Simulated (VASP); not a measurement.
TiP, 4 atoms in the cell. It takes space group P6_3/mmc (No. 194, hexagonal). Conventional cell: a = 4.234 Å, b = 4.234 Å, c = 4.871 Å, α = 90.00°, β = 90.00°, γ = 120.00°. Around Ti (site symmetry -6m2) lie 5 P at 2.44 Å. Around P (site symmetry -6m2) lie 5 Ti at 2.44 Å. The cell comes from a database or a generator and needn't be the stable form of this composition.

* Program: VASP 6.6.1
* Task: single point
* Functional: PBE
* Potentials or basis: VASP PAW PBE potentials, release 64 (Ti_sv, P)
* Cutoff: 520 eV
* k mesh: 7 × 7 × 6
* Occupations: fermi-dirac, width 0.05 eV
* Spin: no spin polarisation
* Further INCAR settings: ALGO = Normal; EDIFF = 1e-07; NBANDS = 25

Potentials or basis: VASP PAW PBE potentials, release 64 (Ti_sv, P).

The run is started by

```console
$ cat potpaw_PBE.64/Ti_sv/POTCAR potpaw_PBE.64/P/POTCAR > POTCAR
$ mpirun -np 1 vasp_std > vasp.out
```

Hardware: 1 thread of AMD EPYC 9R45 96-Core Processor (Zen 5), on a shared host.

Problem. How long does it take, and how much memory?

Solution. It took 27 s on 1 thread of AMD EPYC 9R45 96-Core Processor (Zen 5), with other jobs on the host, peak memory 0.18 GiB. Counts: scf iterations 15, k points 32.
